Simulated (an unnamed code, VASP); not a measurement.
# Cross-check of RbCl between VASP and the unnamed code, part 2 of 2

Wanted: the spread between two codes on one cell, functional and k mesh. The cell is taken from a series of runs on this material, whose earlier steps may have relaxed, scaled, displaced or heated it; both programs get it as it stands.

VASP 6.6.1 and the unnamed code.

So far: Set-up; VASP: zone-centre phonons, LDA.

### 3. The unnamed code: zone-centre phonons, LDA

Level of this step: the unnamed code beside VASP: Kohn-Sham DFT, plane waves, LDA (unnamed code).

The unnamed code runs on its default PAW (the set named soft_2) files.

The same cell, functional (in two slightly different forms) and mesh now go to the unnamed code, which takes its cutoff from its data sets.

Input file input.yaml:

```yaml
crystal:
  lattice:
    - [3.8467394803, 0.0, 0.0]
    - [0.0, 3.8467394803, 0.0]
    - [0.0, 0.0, 3.8467394803]
  atoms:
    - { symbol: Rb, position: [0.0, 0.0, 0.0] }
    - { symbol: Cl, position: [0.5, 0.5, 0.5] }
kpoints:
  mp_grid: { grid: [8, 8, 8] }
hamiltonian:
  xc: lda
scf:
  occupations: { method: fixed }
output:
  eigenvalues: true
phonons:
  method: dfpt
  dielectric: true
  rigid_motions: translations
  qmesh: [4, 4, 4]
  temperatures: { t_max: 1000, t_step: 50 }
  qpath:
    path:
      - [[0.0, 0.0, 0.0], [0.0, 0.5, 0.0], [0.5, 0.5, 0.0], [0.0, 0.0, 0.0], [0.5, 0.5, 0.5], [0.0, 0.5, 0.0]]
      - [[0.5, 0.5, 0.5], [0.5, 0.5, 0.0]]
    npoints: 10
```

Run with:

```sh
$ dft run input.yaml --threads 2 --pin off --max-ram 5120MiB --backend cpu --events-out ev --progress --plain --runs-dir out
```

Numbers of over 12 decimals in the logs are rounded to 6 here.

The log of the run:

```text
Engine: dft, x86_64-unknown-linux-gnu
Pseudopotentials: kind: paw
Pseudopotential: Rb, paw, valence charge 9, recommended cutoff 420 eV (normal), Rb.paw
Pseudopotential: Cl, paw, valence charge 7, recommended cutoff 420 eV (normal), Cl.paw
Functional definition: SPW92
  exchange = slater_x
  correlation = pw_c
Crystal: 2 atoms, lattice volume = 56.922 Å³
Basis set: ecut = 420 eV, 1141 PW (Γ), exchange–correlation on 54×54×54 points (8 copies of the dense FFT grid, shifted against one another)
Bands: 12, of which v1, the nominal top of the filled ones, is band 8 counted from 1 (7 counted from 0)
Symmetry: 48 space group operations
k-points: 75 of 512 (irreducible under 8 space group operations, time reversal used)
Non-local potential: Rb, projectors of the file, l = 0: 3, l = 1: 2, l = 2: 2
Non-local potential: Cl, projectors of the file, l = 0: 2, l = 1: 2, l = 2: 2
PAW form: soft (Blöchl's): semilocal exchange-correlation on the pseudo side does not see the compensation charge
PAW frozen core: Rb, regenerated for the run's functional, and the local potential with it (the file was generated under x = pbe(κ = 0.804, μ = 0.219515), c = pbe(β = 0.066725))
PAW frozen core: Cl, regenerated for the run's functional, and the local potential with it (the file was generated under x = pbe(κ = 0.804, μ = 0.219515), c = pbe(β = 0.066725))
PAW one-centre angular grid: Rb, 110 points (default); XC on 64 Gauss nodes
PAW one-centre angular grid: Cl, 110 points (default); XC on 64 Gauss nodes
Initial density: superposition of atomic densities (neutral atoms: chi_scale 0, normalization atom), corrected by the library's trained network
Initial wavefunctions: pseudopotential atomic-orbital guess
Functional: x = slater, c = lda
SCF iter   1: F=—  HF=-4218.748814 eV  |F-HF|=—  |Δ(HF+E_count)|=         —  Δρ=6.44e-3  dr2=2.61e-2  ethr=1.77e-3  ⟨swp⟩=6.3  Hψ=5226  notcnv=0  defer=136
preconditioner: auto → none  [insulator: Δε(μ)=4.713 eV  Ē_g=13.760 eV  n_scr=6 (ndim 8)  ℏωp=18.4 eV  f_vac=0.000  ε∞_Penn≈2.8]
SCF iter   2: F=—  HF=-4218.742014 eV  |F-HF|=—  |Δ(HF+E_count)|=   6.80e-3  Δρ=2.91e-3  dr2=2.50e-3  ethr=1.63e-4  ⟨swp⟩=2.5  Hψ=1935  notcnv=0  defer=143
SCF iter   3: F=—  HF=-4218.741396 eV  |F-HF|=—  |Δ(HF+E_count)|=   6.18e-4  Δρ=1.22e-3  dr2=4.69e-4  ethr=1.56e-5  ⟨swp⟩=2.1  Hψ=1307  notcnv=0  defer=143
SCF iter   4: F=—  HF=-4218.741290 eV  |F-HF|=—  |Δ(HF+E_count)|=   1.06e-4  Δρ=4.63e-5  dr2=4.39e-7  ethr=2.93e-6  ⟨swp⟩=1.0  Hψ=907  notcnv=0  defer=128
SCF iter   5: F=—  HF=-4218.741292 eV  |F-HF|=—  |Δ(HF+E_count)|=   1.79e-6  Δρ=9.55e-6  dr2=1.61e-8  ethr=2.74e-9  ⟨swp⟩=3.1  Hψ=1894  notcnv=0  defer=53
SCF iter   6: F=—  HF=-4218.741292 eV  |F-HF|=—  |Δ(HF+E_count)|=   4.87e-9  Δρ=2.07e-6  dr2=1.49e-9  ethr=1.01e-10  ⟨swp⟩=2.0  Hψ=1462  notcnv=0  defer=53
SCF iter   7: F=-4218.741292 eV  HF=-4218.741292 eV  |F-HF|=2.18e-11  |Δ(HF+E_count)|=  5.05e-10  Δρ=2.44e-7  dr2=3.45e-11  ethr=1.00e-12  ⟨swp⟩=8.6  Hψ=6828  notcnv=0
SCF 1 converged in 7 iterations: F = -4218.741292 eV  dr2 = 3.45e-11
  greatest PAW one-centre occupation: 0.973 electrons in one spin orbital (limit 2), on the Rb atom at site 0 (counted from 0), in its partial waves of l = 0
DFPT response loops at Γ: preconditioner auto → none (the input reference at scf.mixing.eps_inf says where Resta's filter doesn't serve); β = 0.50; Broyden in place of MSR1
NSCF: frozen V_eff on 35 k-points
NSCF: frozen V_eff on 400 k-points
DFPT response loops at q = (0, 0, 0.25) (fractional): mixed as the last ones told, above
NSCF: frozen V_eff on 250 k-points
DFPT response loops at q = (0, 0, -0.5) (fractional): preconditioner auto → Resta (q_TF=auto, 2.208 Å⁻¹)  ε∞=3.5 (no band partly filled); β = 1.00, the filter's whole step (`scf.mixing.beta` (0.50) is not read by the response loops at its default; to damp them type it under 1.00, their step now; it binds the ground state too); Broyden in place of MSR1
NSCF: frozen V_eff on 640 k-points
DFPT response loops at q = (0, 0.25, 0.25) (fractional): preconditioner auto → none (the input reference at scf.mixing.eps_inf says where Resta's filter doesn't serve); β = 0.50; Broyden in place of MSR1
NSCF: frozen V_eff on 400 k-points
DFPT response loops at q = (0, 0.25, -0.5) (fractional): preconditioner auto → Resta (q_TF=auto, 2.208 Å⁻¹)  ε∞=3.5 (no band partly filled); β = 1.00, the filter's whole step (`scf.mixing.beta` (0.50) is not read by the response loops at its default; to damp them type it under 1.00, their step now; it binds the ground state too); Broyden in place of MSR1
NSCF: frozen V_eff on 250 k-points
DFPT response loops at q = (0, -0.5, -0.5) (fractional): preconditioner auto → none (the input reference at scf.mixing.eps_inf says where Resta's filter doesn't serve); β = 0.50; Broyden in place of MSR1
NSCF: frozen V_eff on 576 k-points
DFPT response loops at q = (0.25, 0.25, 0.25) (fractional): mixed as the last ones told, above
NSCF: frozen V_eff on 640 k-points
DFPT response loops at q = (0.25, 0.25, -0.5) (fractional): mixed as the last ones told, above
NSCF: frozen V_eff on 400 k-points
DFPT response loops at q = (0.25, -0.5, -0.5) (fractional): mixed as the last ones told, above
NSCF: frozen V_eff on 150 k-points
[...]
E_vxc        = -258.992206  (∫ρ·V_xc dr)
  E_paw        = -3148.844989  (= ΣΔE_a)
  E_vpaw       = -38.078908  (= ΣTr[D̂ρ^β])
  E_aug_tail   = 0.000098  (compensation charges beyond the density's cutoff)
  E_ewald      = -879.483385
  E_core_change = 0.461751  (= ΣΔE_core)
  E_smearing   = -0.000000  (= −TS)
  E_closure    = -0.000000  (closes the sum)
  Σ components = -4218.741292   (vs F -4218.741292, Δ=0.00e0)
--- Band table (eV; the first three rows and the last of 75) ---
  k-point 0: bands = [... 4 lower, -5.3282, 2.8433, 2.8433, 2.8433, 7.7757, 8.7908, 8.7908, 13.9805]
  k-point 1: bands = [... 4 lower, -5.3144, 2.5240, 2.8209, 2.8209, 8.2026, 8.9251, 9.1898, 13.8645]
  k-point 2: bands = [... 4 lower, -5.2808, 1.8860, 2.7652, 2.7652, 9.2075, 9.3141, 10.1753, 13.6907]
  k-point 74: bands = [... 4 lower, -5.7354, 1.4886, 1.4886, 1.4886, 12.5647, 12.5647, 12.5647, 12.8218]
--- Phonons (Γ-DFPT): 2 representative perturbations + reference, on 75 of 512 k-points (Σ response iterations 6) ---
  k mesh reduced under 8 symmetry operations, with k and −k counted as one. Each operation leaves every solved perturbation unchanged. A smaller set is not considered because the run solves the response to a homogeneous field
  ASR residual: 2.033e-4 → 0.000e0 eV/Å²; symmetrization residual: 5.507e-6 eV/Å²
  ASR residual per site (eV/Å²): 2.03e-4 1.18e-4
  Γ frequencies (cm⁻¹): 0.00 0.00 0.00 103.48 103.48 103.48
  ε∞ (high-frequency dielectric tensor):
        2.828365    -0.000000     0.000000
        0.000000     2.828365     0.000000
        0.000000     0.000000     2.828365
  ε⁰ (static dielectric tensor: ions relaxed, cell fixed):
        7.731294    -0.000000    -0.000000
       -0.000000     7.731294    -0.000000
       -0.000000    -0.000000     7.731294
  ε⁰ − ε∞ (ionic part):
        4.902930    -0.000000    -0.000000
       -0.000000     4.902930    -0.000000
       -0.000000    -0.000000     4.902930
  softest optical mode at Γ: 103.48 cm⁻¹; the repairs (sum rule, projections) moved no ω² at Γ by more than (1.08 cm⁻¹)²
  Born effective charges Z* (e; rows j = field, columns β = displacement):
    site 0:
         1.23359    0.00000   -0.00000
        -0.00000    1.23359    0.00000
        -0.00000    0.00000    1.23359
    site 1:
        -1.23359   -0.00000    0.00000
         0.00000   -1.23359    0.00000
         0.00000    0.00000   -1.23359
  Z* charge neutrality: 1.153e-5 e pre-enforcement
  k-mesh period / interband length: 30.8 Å / 1.44 Å = 21.30 at k = (0.0000, 0.0000, 0.0000), direct gap 4.932 eV — 14 or more, which is no proof of convergence
  optical modes at Γ without the LO–TO term, one row a degenerate level:
      ω (cm⁻¹)  modes    IR ((D/Å)²/amu)
        103.48      3             4.2034
  optical modes at Γ + LO–TO along q̂ = [1.0000, 0.0000, 0.0000]:
      ω (cm⁻¹)  modes    IR ((D/Å)²/amu)
        103.48      2             2.8023
        171.08      1             1.4011
  optical modes at Γ + LO–TO along q̂ = [0.0000, 1.0000, 0.0000]:
      ω (cm⁻¹)  modes    IR ((D/Å)²/amu)
        103.48      2             2.8023
        171.08      1             1.4011
  optical modes at Γ + LO–TO along q̂ = [0.0000, 0.0000, 1.0000]:
      ω (cm⁻¹)  modes    IR ((D/Å)²/amu)
        103.48      2             2.8023
        171.08      1             1.4011
--- Phonons (arbitrary-q DFPT): 10 irreducible q on the 4×4×4 mesh ---
  q = [0.0000, 0.0000, 0.0000] (star 1, of the zone-centre solve; hermiticity 1.12e-5, symmetrization 1.35e-13): -0.00 -0.00 -0.00 103.48 103.48 103.48
  q = [0.0000, 0.0000, 0.2500] (star 6, 4 solved perturbations in 640 linear systems a pass and spin channel, the states on 200 of 512 k-point pairs; hermiticity 1.90e-6, symmetrization 1.79e-13): 33.38 33.38 71.53 97.85 97.85 165.74
  q = [0.0000, 0.0000, -0.5000] (star 3, 4 solved perturbations in 400 linear systems a pass and spin channel, the states on 125 of 512 k-point pairs; hermiticity 6.80e-14, symmetrization 1.30e-13): 51.15 51.15 89.72 89.72 106.37 156.10
  q = [0.0000, 0.2500, 0.2500] (star 12, 4 solved perturbations in 1000 linear systems a pass and spin channel, the states on 320 of 512 k-point pairs; hermiticity 2.73e-6, symmetrization 4.07e-14): 40.30 58.08 79.89 92.34 119.10 146.49
  q = [0.0000, 0.2500, -0.5000] (star 12, 6 solved perturbations on 200 of 512 k-point pairs; hermiticity 3.82e-6, symmetrization 3.38e-14): 48.60 68.11 85.13 91.57 115.67 144.06
  q = [0.0000, -0.5000, -0.5000] (star 3, 4 solved perturbations in 400 linear systems a pass and spin channel, the states on 125 of 512 k-point pairs; hermiticity 3.85e-6, symmetrization 2.68e-13): 45.93 76.89 76.89 80.12 132.77 132.77
  q = [0.2500, 0.2500, 0.2500] (star 8, 2 solved perturbations on 288 of 512 k-point pairs; hermiticity 2.48e-6, symmetrization 1.78e-13): 62.06 62.06 78.70 116.30 116.30 133.41
  q = [0.2500, 0.2500, -0.5000] (star 12, 4 solved perturbations in 1000 linear systems a pass and spin channel, the states on 320 of 512 k-point pairs; hermiticity 3.00e-6, symmetrization 2.33e-13): 66.19 66.87 84.80 113.18 113.69 137.46
  q = [0.2500, -0.5000, -0.5000] (star 6, 4 solved perturbations in 640 linear systems a pass and spin channel, the states on 200 of 512 k-point pairs; hermiticity 2.63e-6, symmetrization 2.90e-13): 65.08 77.71 77.71 111.51 131.68 131.68
  q = [-0.5000, -0.5000, -0.5000] (star 1, 2 solved perturbations on 75 of 512 k-point pairs; hermiticity 1.37e-13, symmetrization 3.88e-13): 78.45 78.45 78.45 130.62 130.62 130.62
  sum rule: each row above includes the acoustic sum rule's correction from the zone centre's row sums; it moved no ω² by more than (0.95 cm⁻¹)²
  mesh force constants: q→R imaginary residual 1.34e-18; ASR residual 2.033e-4 → 0.000e0 eV/Å²; symmetrization residual 8.882e-16 eV/Å²
  interpolated dispersion: 63 rows × 6 modes
  density of states and harmonic sums: on the 16×16×16 q-mesh, interpolated from the force constants of a 4×4×4 supercell (with the dipole–dipole term)
  largest difference from the sums on the solved wave vectors: F 1.27e-2 eV, S 1.67e-5 and C_V 3.97e-6 eV/K
  zero-point energy: 0.034407 eV/cell   skipped modes (ω ≤ 0): 3   left out of the sums: 1.22e-4 of the cell's modes: C_V's classical limit lies that fraction below 3 k_B per atom; for a crystal, a wire or a layer, F and S can be off by more, and a phonons.interpolated_qmesh denser along its periods is the remedy for the sampling
[key lines of the parts left out:]
SCF converged after 7 iterations
Free energy (F): -4218.741292 eV
Fermi energy:    2.927607 eV
```

It took 2.1 min on 2 threads of AMD EPYC 9R45 (Zen 5), shared host.

The column dr2 measures how far the density is from self-consistency, as an energy; F and HF (Harris–Foulkes) agree once it is small.

### 4. Differences

Known differences besides the potentials themselves: fixed occupations in the unnamed code, narrow Gaussian smearing in VASP; VASP's run holds the zone centre alone; the cutoff is 420 eV in the unnamed code and 500 eV in VASP; VASP's log shows a relativistic correction to its local exchange, the unnamed code's none. Total energies have different zeros and are not compared.

The two programs side by side:

```tsv
quantity	unnamed code	VASP	difference
ε∞ xx	2.83	2.83	-0.01 %
ε∞ yy	2.83	2.83	-0.01 %
ε∞ zz	2.83	2.83	-0.01 %
Born charge of Rb1 (mean of the diagonal) (e)	1.23	1.23	0.00
Born charge of Cl2 (mean of the diagonal) (e)	-1.23	-1.23	0.00
optical mode 1 to 3 (cm⁻¹)	103.5	104.7	-1.15 %
```

Modes are paired by rising frequency, not by their patterns, so a pair may set unlike modes beside each other; they are those without the splitting of longitudinal modes.

### 5. Outcome

```yaml
r_m_s_difference_of_the_optical_zone_centre_modes_each_program_s_sorted_by_frequency_zone_centre_phonons_lda: 1.2 cm⁻¹
difference_in_optical_mode_1_to_3_zone_centre_phonons_lda: -1.2 %
```

The r.m.s. difference of the optical zone-centre modes, each program's sorted by frequency is 1.2 cm⁻¹ (zone-centre phonons, LDA). Among the rows given in per cent, the largest difference of the zone-centre phonons, LDA pair is in optical mode 1 to 3, -1.2 %. How closely two codes agree says nothing of how well the functional describes the real material.

[Lines on the potential files, build, host, timing and source positions are cut from VASP's logs without a mark.]

[Logs are printed without paths, hosts, clocks, repeated set-up lines and the standing remarks that a program may print on its own settings, such as how far it seeks lower states.]

[Hosts, paths, dates, database ids (printed as entryN), source tags and the programs' standing remarks are cut or masked in the printed files.]

[VASP runs that did not converge can be left out without a line of their own.]
